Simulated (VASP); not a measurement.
# SiH4 on the (0 0 1) face of PtSe2, part 3 of 6

Wanted: the adsorption energy and geometry of SiH4 on the (0 0 1) face of PtSe2. The molecule starts over a top site, tilted. The start is a cell from a database of measured crystal structures.

VASP 6.6.1, plane waves and PAW; the level of theory is named at each step.

So far. Step 2 (Surface relaxation): The run ended after 8 ionic steps, 0.237 eV below its first step, once the forces on the free atoms met EDIFFG = -0.03. Step 3 (Vacuum level and density of states): The vacuum level lies 5.58 eV above the highest filled level at the upper face; both faces agree, as the slab has next to no dipole.

The database entry behind the starting cell has ideal inner coordinates that were not refined, so it need not match the best structure at ambient conditions.

## Step 4: The free molecule

This step: RPBE; plane waves and PAW (H, Si) (VASP 6.6.1).

System of this step: SiH4. The cell holds 5 atoms: 4 H and 1 Si. Its edges and angles: a = 14.000 Å, b = 14.500 Å, c = 15.000 Å, α = 90.0°, β = 90.0°, γ = 90.0°. Vacuum lies along a, b and c.

The adsorption energy needs the molecule on its own, relaxed in a large box with the same cutoff and functional.

File INCAR:

```
SYSTEM = SiH4
PREC = Normal
ENCUT = 300
EDIFF = 1E-05
NELM = 120
ISMEAR = 0
SIGMA = 0.01
LREAL = Auto
ALGO = Fast
GGA = RP
NBANDS = 10
LORBIT = 11
LWAVE = .FALSE.
LCHARG = .FALSE.
NCORE = 4
LASPH = .TRUE.
IBRION = 2
NSW = 40
ISIF = 2
EDIFFG = -0.03
POTIM = 0.4
MAXMIX = 40
ISYM = 0
```

File POSCAR:

```
SiH4
1.0
   14.0000000000      0.0000000000      0.0000000000
    0.0000000000     14.5000000000      0.0000000000
    0.0000000000      0.0000000000     15.0000000000
H Si
4 1
Direct
    0.4653923600      0.5205840500      0.4219266700
    0.4220080300      0.5313530400      0.5780733300
    0.5384034600      0.4191662800      0.5308933300
    0.5779919700      0.5808337200      0.5300533300
    0.5007183800      0.5130320200      0.5146333400
```

File KPOINTS:

```
Automatic mesh
0
Gamma
1 1 1
0 0 0
```

Potentials, in the order of the species: H and Si (PBE family, release 64).

Launch:

```sh
$ mpirun -np 4 vasp_gam
```

Log:

```text
[banner, memory and clock lines left out]
running    4 mpi-ranks, on    1 nodes
 distrk:  each k-point on    4 cores,    1 groups
 distr:  one band on    4 cores,    1 groups

 POSCAR found type information on POSCAR H Si
 POSCAR found :  2 types and       5 ions
|                                                                             |
|               ----> ADVICE to this user running VASP <----                  |
|                                                                             |
|     You have a (more or less) 'small supercell' and for smaller cells       |
|     it is recommended to use the reciprocal-space projection scheme!        |
|     The real-space optimization is not efficient for small cells and it     |
|     is also less accurate ...                                               |
|     Therefore, set LREAL=.FALSE. in the INCAR file.                         |
|                                                                             |

 [... a notice as in an earlier step ...]

 LDA part: xc-table for (Slater+PW92), standard interpolation
 POSCAR, INCAR and KPOINTS ok, starting setup
 FFT: planning ... GRIDC
 FFT: planning ... GRID_SOFT
 FFT: planning ... GRID
 WAVECAR not read
 entering main loop
       N       E                     dE             d eps       ncg     rms          rms(c)
DAV:   1     0.310664056561E+02    0.31066E+02   -0.11743E+03    28   0.226E+02
DAV:   2    -0.133464081242E+02   -0.44413E+02   -0.44375E+02    22   0.752E+01
DAV:   3    -0.203604789149E+02   -0.70141E+01   -0.70135E+01    24   0.394E+01
DAV:   4    -0.205250124330E+02   -0.16453E+00   -0.16453E+00    36   0.771E+00
DAV:   5    -0.205250769462E+02   -0.64513E-04   -0.64513E-04    24   0.191E-01    0.854E+00
RMM:   6    -0.196265354772E+02    0.89854E+00   -0.29301E-01    20   0.285E+00    0.497E+00
RMM:   7    -0.190640003070E+02    0.56254E+00   -0.11591E+00    20   0.567E+00    0.554E-01
RMM:   8    -0.190713785328E+02   -0.73782E-02   -0.63156E-02    20   0.165E+00    0.285E-01
RMM:   9    -0.190649028130E+02    0.64757E-02   -0.23497E-02    20   0.931E-01    0.143E-01
RMM:  10    -0.190681557795E+02   -0.32530E-02   -0.10806E-02    20   0.578E-01    0.143E-01
RMM:  11    -0.190670056012E+02    0.11502E-02   -0.20987E-03    20   0.297E-01    0.703E-02
RMM:  12    -0.190672760248E+02   -0.27042E-03   -0.49207E-04    21   0.129E-01    0.359E-02
RMM:  13    -0.190706481138E+02   -0.33721E-02   -0.35637E-04    20   0.941E-02    0.198E-02
RMM:  14    -0.190739908456E+02   -0.33427E-02   -0.84779E-04    20   0.116E-01    0.252E-02
RMM:  15    -0.190751618954E+02   -0.11710E-02   -0.28251E-04    20   0.618E-02    0.353E-03
RMM:  16    -0.190752630483E+02   -0.10115E-03   -0.25945E-05    19   0.201E-02    0.432E-03
RMM:  17    -0.190754375959E+02   -0.17455E-03   -0.95110E-06    16   0.153E-02    0.396E-03
RMM:  18    -0.190754490696E+02   -0.11474E-04   -0.16284E-06    16   0.592E-03    0.506E-03
RMM:  19    -0.190754756186E+02   -0.26549E-04    0.00000E+00    12   0.354E-03    0.195E-03
RMM:  20    -0.190754781556E+02   -0.25371E-05   -0.20631E-07    13   0.383E-03
   1 F= -.19075478E+02 E0= -.19075478E+02  d E =-.190755E+02
 curvature:   0.00 expect dE= 0.000E+00 dE for cont linesearch  0.000E+00
 trial: gam= 0.00000 g(F)=  0.125E-01 g(S)=  0.000E+00 ort = 0.000E+00 (trialstep = 0.100E+01)
 search vector abs. value=  0.125E-01
 bond charge predicted
       N       E                     dE             d eps       ncg     rms          rms(c)
DAV:   1    -0.190840273241E+02   -0.85517E-02   -0.18385E-01    32   0.308E+00    0.169E-01
RMM:   2    -0.190831802728E+02    0.84705E-03   -0.31898E-03    20   0.230E-01    0.605E-02
RMM:   3    -0.190830387830E+02    0.14149E-03   -0.30221E-04    20   0.977E-02    0.293E-02
RMM:   4    -0.190832890792E+02   -0.25030E-03   -0.37594E-05    20   0.400E-02    0.175E-02
RMM:   5    -0.190834910089E+02   -0.20193E-03   -0.28684E-05    19   0.297E-02    0.114E-02
RMM:   6    -0.190835240770E+02   -0.33068E-04   -0.55861E-06    16   0.143E-02    0.108E-02
RMM:   7    -0.190835275699E+02   -0.34929E-05   -0.87167E-07    16   0.605E-03
   2 F= -.19083528E+02 E0= -.19083528E+02  d E =-.804941E-02
[...]
3 F= -.19084323E+02 E0= -.19084323E+02  d E =-.884521E-02
[...]
4 F= -.19084332E+02 E0= -.19084332E+02  d E =-.885379E-02
[...]
5 F= -.19084504E+02 E0= -.19084504E+02  d E =-.172189E-03
[...]
6 F= -.19084518E+02 E0= -.19084518E+02  d E =-.186175E-03
[...]
7 F= -.19084651E+02 E0= -.19084651E+02  d E =-.132798E-03
 trial-energy change:   -0.000133  1 .order   -0.000139   -0.000165   -0.000113
 step:   3.4236(harm=  3.4236)  dis= 0.00468  next Energy=   -19.084782 (dE=-0.264E-03)
 bond charge predicted
       N       E                     dE             d eps       ncg     rms          rms(c)
DAV:   1    -0.190847988340E+02   -0.15509E-03   -0.10470E-02    30   0.804E-01    0.314E-02
RMM:   2    -0.190847260155E+02    0.72819E-04   -0.14290E-04    20   0.603E-02    0.189E-02
RMM:   3    -0.190847459105E+02   -0.19895E-04   -0.29804E-05    19   0.327E-02    0.492E-03
RMM:   4    -0.190847530738E+02   -0.71632E-05   -0.52650E-06    16   0.165E-02
   8 F= -.19084753E+02 E0= -.19084753E+02  d E =-.234951E-03
 curvature:  -2.44 expect dE=-0.472E-04 dE for cont linesearch -0.367E-05
 trial: gam= 0.00000 g(F)=  0.193E-04 g(S)=  0.000E+00 ort =-0.182E-04 (trialstep = 0.154E+01)
 search vector abs. value=  0.193E-04
 reached required accuracy - stopping structural energy minimisation
```

It took 14 s on 4 MPI ranks of Intel Xeon 6975P-C (Granite Rapids), shared host; peak memory 0.95 GiB.

OUTCAR, selected parts (step 4):

```text
 Found      1 irreducible k-points:

   k-points           NKPTS =      1   k-points in BZ     NKDIM =      1   number of bands    NBANDS=     10

   dimension x,y,z NGX =    60 NGY =   64 NGZ =   64
   dimension x,y,z NGXF=   120 NGYF=  128 NGZF=  128

   ENCUT  =  300.0 eV  22.05 Ry    4.70 a.u.  19.77 20.48 21.18*2*pi/ulx,y,z

   NELECT =       8.0000    total number of electrons

 E-fermi :  -8.3203

 k-point     1 :       0.0000    0.0000    0.0000
  band No.  band energies     occupation
      1     -13.3091      2.00000
      2      -8.3978      2.00000
      3      -8.3935      2.00000
      4      -8.3895      2.00000
      5      -0.5389      0.00000
      6      -0.0177      0.00000
      7      -0.0035      0.00000
      8       0.0075      0.00000
      9       0.2442      0.00000
    ...

  Total       -0.6707825     -0.6610202     -0.6772455      0.0009009     -0.0015571      0.0004830
  in kB       -0.3529434     -0.3478067     -0.3563439      0.0004740     -0.0008193      0.0002541
  external PRESSURE =      -0.3523647 kB  Pullay stress =       0.0000000 kB

  energy-cutoff  :      300.00
  volume of cell :     3045.00
      direct lattice vectors                 reciprocal lattice vectors
    14.000000000  0.000000000  0.000000000     0.071428571  0.000000000  0.000000000
     0.000000000 14.500000000  0.000000000     0.000000000  0.068965517  0.000000000
     0.000000000  0.000000000 15.000000000     0.000000000  0.000000000  0.066666667

 POSITION                                       TOTAL-FORCE (eV/Angst)
 -----------------------------------------------------------------------------------
      6.51301      7.54849      6.32150         0.004742     -0.001209      0.010265
      5.88999      7.70868      8.67771         0.005169     -0.000776     -0.002028
      7.54226      6.05956      7.95990         0.000063      0.002345      0.001923
      8.10493      8.43635      7.94727         0.002818      0.000916      0.002183
      7.01302      7.43897      7.72732        -0.012793     -0.001276     -0.012341
 -----------------------------------------------------------------------------------
    total drift:                                0.000185      0.010401      0.001211

  FREE ENERGIE OF THE ION-ELECTRON SYSTEM (eV)
  ---------------------------------------------------
  free  energy   TOTEN  =       -19.0847530738 eV

  energy  without entropy=      -19.0847530738  energy(sigma->0) =      -19.08475307

 total charge
# of ion       s       p       d       tot
------------------------------------------
    1        0.581   0.012   0.000   0.592
    2        0.581   0.012   0.000   0.592
    3        0.581   0.012   0.000   0.593
    4        0.581   0.012   0.000   0.593
    5        0.727   1.028   0.000   1.755
--------------------------------------------------
tot          3.051   1.075   0.000   4.126

[... 1 part as in an earlier step ...]

[... 3 further parts left out ...]
```

The steps of the relaxation:

```tsv
step	energy less that of the first step (eV)	largest force (eV/Å)
1	0.0000	0.2880
2	-0.0081	0.1079
3	-0.0088	0.0760
4	-0.0089	0.0695
5	-0.0090	0.0573
6	-0.0090	0.0513
7	-0.0092	0.0332
8	-0.0093	0.0178
```

The atoms that moved most (Å):

```tsv
atom	dx	dy	dz	length
H2	-0.018	0.004	0.007	0.020
H4	0.013	0.014	-0.004	0.020
H3	0.005	-0.018	-0.003	0.019
Si5	0.003	0.000	0.008	0.008
H1	-0.002	0.000	-0.007	0.008
```

The relaxed structure:

```xyz
5
Lattice="14.0000 0.0000 0.0000 0.0000 14.5000 0.0000 0.0000 0.0000 15.0000" Properties=species:S:1:pos:R:3
H     6.5130    7.5485    6.3215
H     5.8900    7.7087    8.6777
H     7.5423    6.0596    7.9599
H     8.1049    8.4364    7.9473
Si    7.0130    7.4390    7.7273
```

This step gave:

```
electronic cycles                                     : 50
electrons                                             : 8
free energy (TOTEN)                                   : -19.08 eV
gap between the highest filled and lowest empty level : 7.851 eV
```

The run ended after 8 ionic steps, 0.009 eV below its first step, once the forces on the free atoms met EDIFFG = -0.03.

Energy at zero smearing: -19.08475 eV.

## Step 5: Relaxing the adsorbed molecule

This step: RPBE; plane waves and PAW (Se, Pt, H, Si) (VASP 6.6.1).

System of this step: SiH4Pt4Se8. The cell holds 17 atoms: 8 Se, 4 Pt, 4 H and 1 Si. Its edges and angles: a = 7.448 Å, b = 7.448 Å, c = 22.873 Å, α = 90.0°, β = 90.0°, γ = 120.0°. It derives from PtSe2. SiH4 (tilted) over a top site of the (0 0 1) slab of PtSe2, cut from the database cell. Vacuum lies along c.

The molecule is set on the slab as cut, not on the relaxed one, and relaxes with the free layers. ISYM = 0 lifts the symmetry, but a start on a mirror plane can still stay on it.

File INCAR:

```
SYSTEM = SiH4Pt4Se8
PREC = Normal
ENCUT = 300
EDIFF = 1E-05
NELM = 120
ISMEAR = 0
SIGMA = 0.05
LREAL = Auto
ALGO = Fast
GGA = RP
NBANDS = 65
LASPH = .TRUE.
LORBIT = 11
LWAVE = .FALSE.
LCHARG = .FALSE.
NCORE = 4
IBRION = 2
NSW = 70
ISIF = 2
EDIFFG = -0.05
POTIM = 0.4
MAXMIX = 40
IDIPOL = 3
LDIPOL = .TRUE.
DIPOL = 0.5 0.5 0.464
ISYM = 0
```

File POSCAR:

```
SiH4Pt4Se8
1.0
    7.4480012092      0.0000000000      0.0000000000
   -3.7240006046      6.4501582546      0.0000000000
    0.0000000000      0.0000000000     22.8732000000
Se Pt H Si
8 4 4 1
Selective dynamics
Direct
    0.3333333300      0.1666666700      0.3471311400  F F F
    0.3333333300      0.6666666700      0.3471311400  F F F
    0.8333333300      0.1666666700      0.3471311400  F F F
    0.8333333300      0.6666666700      0.3471311400  F F F
    0.1666666700      0.3333333300      0.4577846600  T T T
    0.1666666700      0.8333333300      0.4577846600  T T T
    0.6666666700      0.3333333300      0.4577846600  T T T
    0.6666666700      0.8333333300      0.4577846600  T T T
    0.0000000000      0.0000000000      0.4024579000  T T T
    0.0000000000      0.5000000000      0.4024579000  T T T
    0.5000000000      0.0000000000      0.4024579000  T T T
    0.5000000000      0.5000000000      0.4024579000  T T T
    0.6666666700      0.8333333300      0.5504695500  T T T
    0.5972215700      0.8575420900      0.6528688600  T T T
    0.6899116200      0.6053454900      0.6219287200  T T T
    0.9460408600      0.9687750100      0.6213778600  T T T
    0.7245804400      0.8163563300      0.6112655900  T T T
```

File KPOINTS:

```
Automatic mesh
0
Gamma
3 3 1
0 0 0
```

Potentials, in the order of the species: Se, Pt, H and Si (PBE family, release 64).

Launch:

```sh
$ mpirun -np 4 vasp_std
```

Log:

```text
[banner, memory and clock lines left out]
running    4 mpi-ranks, on    1 nodes
[...]
[... a notice as in an earlier step ...]

 LDA part: xc-table for (Slater+PW92), standard interpolation
 POSCAR, INCAR and KPOINTS ok, starting setup
[...]
entering main loop
       N       E                     dE             d eps       ncg     rms          rms(c)
DAV:   1     0.617847440560E+03    0.61785E+03   -0.24152E+04   650   0.713E+02
DAV:   2     0.153114776071E+02   -0.60254E+03   -0.55977E+03   995   0.177E+02
DAV:   3    -0.728072981430E+02   -0.88119E+02   -0.86570E+02   796   0.742E+01
DAV:   4    -0.752761752788E+02   -0.24689E+01   -0.24401E+01   804   0.136E+01
[...]
RMM:  19    -0.707176036299E+02   -0.19112E-04   -0.15908E-06   272   0.321E-03    0.182E-03
RMM:  20    -0.707176366161E+02   -0.32986E-04   -0.20911E-06   303   0.358E-03    0.119E-03
RMM:  21    -0.707176418645E+02   -0.52484E-05   -0.33672E-07   217   0.228E-03
   1 F= -.70717642E+02 E0= -.70717642E+02  d E =-.707176E+02
[... from here on, the cycles between the ionic steps are left out ...]
   2 F= -.70821150E+02 E0= -.70821150E+02  d E =-.103508E+00
   6 F= -.70956655E+02 E0= -.70956655E+02  d E =-.615894E-01
  11 F= -.71057032E+02 E0= -.71057032E+02  d E =-.545842E-01
  16 F= -.71194323E+02 E0= -.71194323E+02  d E =-.967577E-01
  21 F= -.71348650E+02 E0= -.71348650E+02  d E =-.148200E+00
  26 F= -.71432725E+02 E0= -.71432725E+02  d E =-.107301E-01
  31 F= -.71441682E+02 E0= -.71441682E+02  d E =-.259267E-02
  36 F= -.71448838E+02 E0= -.71448838E+02  d E =-.135478E-02
  41 F= -.71455003E+02 E0= -.71455003E+02  d E =-.392093E-02
  46 F= -.71470673E+02 E0= -.71470673E+02  d E =-.876022E-02
  51 F= -.71480145E+02 E0= -.71480145E+02  d E =-.291232E-02
  56 F= -.71486167E+02 E0= -.71486167E+02  d E =-.182897E-02
  61 F= -.71489839E+02 E0= -.71489839E+02  d E =-.609687E-03
  66 F= -.71491839E+02 E0= -.71491839E+02  d E =-.901878E-03
  69 F= -.71492746E+02 E0= -.71492746E+02  d E =-.906713E-03
  70 F= -.71493473E+02 E0= -.71493473E+02  d E =-.163383E-02
[...]
```

Elapsed: 7.3 min, on 4 MPI ranks; peak memory 0.81 GiB.

From OUTCAR (step 5):

```text
 dipolmoment           0.000000      0.000000      0.001162 electrons x Angstroem

 k-point     1 :       0.0000    0.0000    0.0000
  band No.  band energies     occupation
    ...
     44      -4.3143      2.00000
     45      -4.1798      2.00000
     46      -3.5109      2.00000
     47      -2.8777      2.00000
     48      -2.8774      2.00000
     49      -0.5190      0.00000
     50      -0.5185      0.00000
     51      -0.5111      0.00000
     52      -0.2471      0.00000
     53      -0.2392      0.00000
    ...

  Total        3.1376676      3.1715456     -0.7119558     -0.0203268      0.0025148      0.0013966
  in kB        4.5748881      4.6242842     -1.0380699     -0.0296376      0.0036667      0.0020363
  external PRESSURE =       2.7203674 kB  Pullay stress =       0.0000000 kB

 POSITION                                       TOTAL-FORCE (eV/Angst)
 -----------------------------------------------------------------------------------
      1.86200      1.07503      7.94000         0.006943      0.008400      0.000391
     -0.00000      4.30011      7.94000        -0.004376     -0.000676      0.006315
      5.58600      1.07503      7.94000        -0.012622      0.009743     -0.007882
      3.72400      4.30011      7.94000         0.003841     -0.013864     -0.006296
     -0.00058      2.15019     10.61444         0.004740     -0.011455      0.008356
     -1.86287      5.37467     10.61368        -0.005532      0.008116      0.011015
      3.72418      2.15031     10.61448        -0.002056      0.000177      0.019279
      1.86250      5.37517     10.60417         0.003474      0.006829      0.069249
      3.72242      6.44987      9.27444         0.036886      0.013295     -0.000076
      5.58587      3.22437      9.27857        -0.000602      0.011095     -0.043951
      3.72444      0.00039      9.27820        -0.023419      0.001405     -0.053793
      1.86219      3.22626      9.27850        -0.004113     -0.031670     -0.060101
      1.37657      5.48559     14.18127         0.022532     -0.005800      0.059452
      1.75283      5.42139     16.60133         0.014682     -0.005135     -0.035187
[...]
-----------------------------------------------------------------------------------
    total drift:                               -0.005395      0.000733     -0.067232

  FREE ENERGIE OF THE ION-ELECTRON SYSTEM (eV)
  ---------------------------------------------------
  free  energy   TOTEN  =       -71.4934729780 eV

  energy  without entropy=      -71.4934729780  energy(sigma->0) =      -71.49347298

 vacuum level on the upper side and lower side of the slab         2.530         2.553

[... 3 parts as in an earlier step ...]

[... 12 further parts left out ...]
[key lines of the parts left out:]
E-fermi :  -2.5974
```

The steps of the relaxation (22 of 70):

```tsv
step	energy less that of the first step (eV)	largest force (eV/Å)
1	0.0000	0.8361
4	-0.1774	0.7103
8	-0.2831	0.6029
11	-0.3394	0.5482
14	-0.3948	0.7167
17	-0.4368	1.0193
21	-0.6310	0.5742
24	-0.7033	0.1613
27	-0.7171	0.2076
31	-0.7240	0.1185
34	-0.7296	0.1160
37	-0.7333	0.1325
40	-0.7392	0.1901
44	-0.7443	0.1787
47	-0.7526	0.2761
50	-0.7596	0.2166
54	-0.7667	0.1428
57	-0.7698	0.0586
60	-0.7716	0.1548
63	-0.7729	0.0597
67	-0.7747	0.1287
70	-0.7758	0.0697
```

The atoms that moved most (Å):

```tsv
atom	dx	dy	dz	length
H14	0.498	-0.110	1.668	1.744
H13	-0.485	0.110	1.590	1.666
Si17	0.037	-0.005	1.275	1.276
H15	0.071	-0.027	0.907	0.910
H16	0.066	0.009	0.898	0.900
Se7	0.000	0.000	0.143	0.143
Se5	-0.001	0.000	0.143	0.143
Se6	-0.001	0.000	0.143	0.143
```

Final coordinates:

```xyz
17
Lattice="7.4480 0.0000 0.0000 -3.7240 6.4502 0.0000 0.0000 0.0000 22.8732" Properties=species:S:1:pos:R:3
Se    1.8620    1.0750    7.9400
Se    0.0000    4.3001    7.9400
Se    5.5860    1.0750    7.9400
Se    3.7240    4.3001    7.9400
Se   -0.0006    2.1502   10.6144
Se   -1.8629    5.3747   10.6137
Se    3.7242    2.1503   10.6145
Se    1.8625    5.3752   10.6042
Pt   -0.0016   -0.0003    9.2744
Pt   -1.8621    3.2244    9.2786
Pt    3.7244    0.0004    9.2782
Pt    1.8622    3.2263    9.2785
H     1.3766    5.4856   14.1813
H     1.7528    5.4214   16.6013
H     2.9547    3.8777   15.1323
H     3.5041    6.2576   15.1108
Si    2.3935    5.2606   15.2569
```

The run used up its steps with a largest force of 0.07 eV/Å at its last finished step, so it is continued.

[end of part 3 of 6]

[Lines on the potential files, build, host, timing and source positions are cut from VASP's logs without a mark.]

[Logs are printed without paths, hosts, clocks, repeated set-up lines and the standing remarks that a program may print on its own settings, such as how far it seeks lower states.]

[Hosts, paths, dates, database ids (printed as entryN), source tags and the programs' standing remarks are cut or masked in the printed files.]

[Runs that stopped without an error message from VASP are left out.]

[In band tables of VASP the shares of atoms and orbitals are scaled to a sum of 1 inside the atoms' spheres.]
